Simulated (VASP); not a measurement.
# GaPPt5 (P4/mmm) in VASP: further runs, part 2 of 3

VASP 6.6.1. The steps go on from the part before.

## 3. Single point, PBEsol (13.53 Å³/atom)

This run uses another cell than the first one, of 13.53 Å³/atom.

File INCAR:

```
PREC = Accurate
ENCUT = 520
EDIFF = 1E-7
ISMEAR = 0
SIGMA = 0.1
LREAL = False
LASPH = True
NELM = 100
ALGO = Normal
ISIF = 2
LWAVE = False
LCHARG = False
GGA = PS
NBANDS = 43
```

File KPOINTS:

```
regular mesh
0
Gamma
  10 10 6
```

File POSCAR:

```
GaPPt5
1.0
    3.7818460312      0.0000000000      0.0000000000
    0.0000000000      3.7818460312      0.0000000000
    0.0000000000      0.0000000000      6.6224727961
Ga P Pt
1 1 5
Direct
    0.5000000000      0.5000000000      0.0000000000
    0.0000000000      0.0000000000      0.5000000000
    0.0000000000      0.5000000000      0.2898884731
    0.0000000000      0.5000000000      0.7101115269
    0.5000000000      0.0000000000      0.2898884731
    0.5000000000      0.0000000000      0.7101115269
    0.0000000000      0.0000000000      0.0000000000
```

Potentials or basis: VASP PAW PBE potentials, release 64 (Ga_d, P, Pt).

Started as:

```console
$ cat potpaw_PBE.64/Ga_d/POTCAR potpaw_PBE.64/P/POTCAR potpaw_PBE.64/Pt/POTCAR > POTCAR
$ mpirun -np 1 vasp_std > vasp.out
```

OUTCAR:

```text
PREC = Accurate
   ENCUT = 520
   EDIFF = 1E-7
   ISMEAR = 0
   LREAL = False
   LASPH = True
   NELM = 100
   ISIF = 2
   GGA = PS

 ion  position               nearest neighbor table
   1  0.500  0.500  0.000-   7 2.67   7 2.67   7 2.67   7 2.67   3 2.69   5 2.69   6 2.69   4 2.69
                             3 2.69   4 2.69   5 2.69   6 2.69
   2  0.000  0.000  0.500-   3 2.35   4 2.35   5 2.35   6 2.35   3 2.35   4 2.35   5 2.35   6 2.35

   3  0.000  0.500  0.290-   2 2.35   2 2.35   5 2.67   5 2.67   5 2.67   5 2.67   7 2.69   1 2.69
                             1 2.69   7 2.69   4 2.78
   4  0.000  0.500  0.710-   2 2.35   2 2.35   6 2.67   6 2.67   6 2.67   6 2.67   7 2.69   1 2.69
                             1 2.69   7 2.69   3 2.78
   5  0.500  0.000  0.290-   2 2.35   2 2.35   3 2.67   3 2.67   3 2.67   3 2.67   7 2.69   1 2.69
                             7 2.69   1 2.69   6 2.78
   6  0.500  0.000  0.710-   2 2.35   2 2.35   4 2.67   4 2.67   4 2.67   4 2.67   7 2.69   1 2.69
                             7 2.69   1 2.69   5 2.78
   7  0.000  0.000  0.000-   1 2.67   1 2.67   1 2.67   1 2.67   6 2.69   3 2.69   3 2.69   4 2.69
                             4 2.69   5 2.69   6 2.69   5 2.69

  LATTYP: Found a simple tetragonal cell.
 ALAT       =     3.7818460312
 C/A-ratio  =     1.7511217383

  Lattice vectors:

 A1 = (   3.7818460312,   0.0000000000,   0.0000000000)
 A2 = (   0.0000000000,   3.7818460312,   0.0000000000)
 A3 = (   0.0000000000,   0.0000000000,   6.6224727961)

Analysis of symmetry for initial positions (statically):
=====================================================================
 Subroutine PRICEL returns:
 Original cell was already a primitive cell.

 Routine SETGRP: Setting up the symmetry group for a
 simple tetragonal supercell.

 Subroutine GETGRP returns: Found 16 space group operations
 (whereof 16 operations were pure point group operations)
 out of a pool of 16 trial point group operations.

The static configuration has the point symmetry D_4h.

Analysis of symmetry for dynamics (positions and initial velocities):
=====================================================================
[... 147 lines left out ...]
   AEXX    =    0.0000 exact exchange contribution
   IVDW    =     0    specifies the selected vdW correction
   LEPSILON=     F    determine dielectric tensor
   LRPA    =     F    only Hartree local field effects (RPA)
 non-spin polarized calculation
 Gauss-broadening in eV      SIGMA  =   0.10
  energy-cutoff  :      520.00
  volume of cell :       94.72
 maximum number of plane-waves:      2568
   NGX = 15   NGY = 15   NGZ = 25

 number of electron      68.0000002 magnetization

 Free energy of the ion-electron system (eV)
  ---------------------------------------------------
  ext. energy  EPLUGINS =         0.00000000
  ---------------------------------------------------
  free energy    TOTEN  =       -46.53860663 eV

  energy without entropy =      -46.53441836  energy(sigma->0) =      -46.53651249

 E-fermi :  12.5966     XC(G=0): -13.6532

 val. band max:       12.5595807677   @ k =   0.1000   0.0000   0.0000
 cond. band min:      12.6050091743   @ k =   0.5000   0.3000   0.1667
 fundamental gap:      0.0454284066
 Fermi energy:        12.5966042593

 k-point     1 :       0.0000    0.0000    0.0000
  band No.  band energies     occupation
      1      -2.8693      2.00000
      2      -2.8573      2.00000
      3      -2.8441      2.00000
      4      -2.8326      2.00000
      5      -2.8326      2.00000
      6      -2.4979      2.00000
[... 1093 lines left out ...]
     42      18.9172      0.00000
     43      19.5541      0.00000

 [... further k-points ...]

------------------------ aborting loop because EDIFF is reached ----------------------------------------

  FORCE on cell =-STRESS in cart. coord.  units (eV):
  Direction    XX          YY          ZZ          XY          YZ          ZX
  --------------------------------------------------------------------------------------
  -------------------------------------------------------------------------------------
  Total       17.5122521     17.5122521     17.5722143      0.0000000      0.0000000      0.0000000
  in kB      296.2270500    296.2270500    297.2413351      0.0000000      0.0000000      0.0000000
  external PRESSURE =     296.5651450 kB  Pullay stress =       0.0000000 kB

 VOLUME and BASIS-vectors are now :
 -----------------------------------------------------------------------------
  energy-cutoff  :      520.00
  volume of cell :       94.72
      direct lattice vectors                 reciprocal lattice vectors
     3.781846031  0.000000000  0.000000000     0.264421130  0.000000000  0.000000000
     0.000000000  3.781846031  0.000000000     0.000000000  0.264421130  0.000000000
     0.000000000  0.000000000  6.622472796     0.000000000  0.000000000  0.151000998

 POSITION                                       TOTAL-FORCE (eV/Angst)
 -----------------------------------------------------------------------------------
      1.89092      1.89092      0.00000         0.000000     -0.000000      0.000000
      0.00000      0.00000      3.31124         0.000000     -0.000000      0.000000
      0.00000      1.89092      1.91978        -0.000000      0.000000     -0.025452
      0.00000      1.89092      4.70269        -0.000000      0.000000      0.025452
      1.89092      0.00000      1.91978        -0.000000     -0.000000     -0.025452
      1.89092      0.00000      4.70269         0.000000     -0.000000      0.025452
      0.00000      0.00000      0.00000         0.000000     -0.000000      0.000000
 -----------------------------------------------------------------------------------
    total drift:                                0.000000      0.000000      0.000000

  FREE ENERGIE OF THE ION-ELECTRON SYSTEM (eV)
  ---------------------------------------------------
  free  energy   TOTEN  =       -46.5386066291 eV

  energy  without entropy=      -46.5344183562  energy(sigma->0) =      -46.53651249
```

stdout:

```text
POSCAR found type information on POSCAR GaP Pt
 POSCAR found :  3 types and       7 ions
 scaLAPACK will be used
 -----------------------------------------------------------------------------
|                                                                             |
|                                                                             |
|     You enforced a specific xc type in the INCAR file but a different       |
|     I HOPE YOU KNOW WHAT YOU ARE DOING!                                     |
|                                                                             |
 -----------------------------------------------------------------------------

 LDA part: xc-table for (Slater+PW92), standard interpolation
 POSCAR, INCAR and KPOINTS ok, starting setup
 FFT: planning ... GRIDC
 FFT: planning ... GRID_SOFT
 FFT: planning ... GRID
 WAVECAR not read
 entering main loop
```

Run time: 8.6 min. Hardware: 1 thread of AMD EPYC 7R43 (Zen 3), shared host; peak memory 0.36 GiB.

Results:

```
Free energy            : -46.5386 eV
Pressure               : 29.7 GPa
Largest force          : 0.025 eV/Å
Band gap on the k mesh : zero (bands 34 and 35 overlap by 1.30 eV)
```

Forces in eV/Å, atoms in the order of the input:
```
Ga   0.000  0.000  0.000
P    0.000  0.000  0.000
Pt   0.000  0.000 -0.025
Pt   0.000  0.000  0.025
Pt   0.000  0.000 -0.025
Pt   0.000  0.000  0.025
Pt   0.000  0.000  0.000
```

Caveat: the cell stands under pressure; the PAW data sets were made with another functional, which shifts forces and pressure a little; spin-orbit coupling is left out, which moves the levels of the heavy elements.

[end of part 2 of 3]

The gap in the log of VASP goes by the Fermi energy; the results here count the filled bands.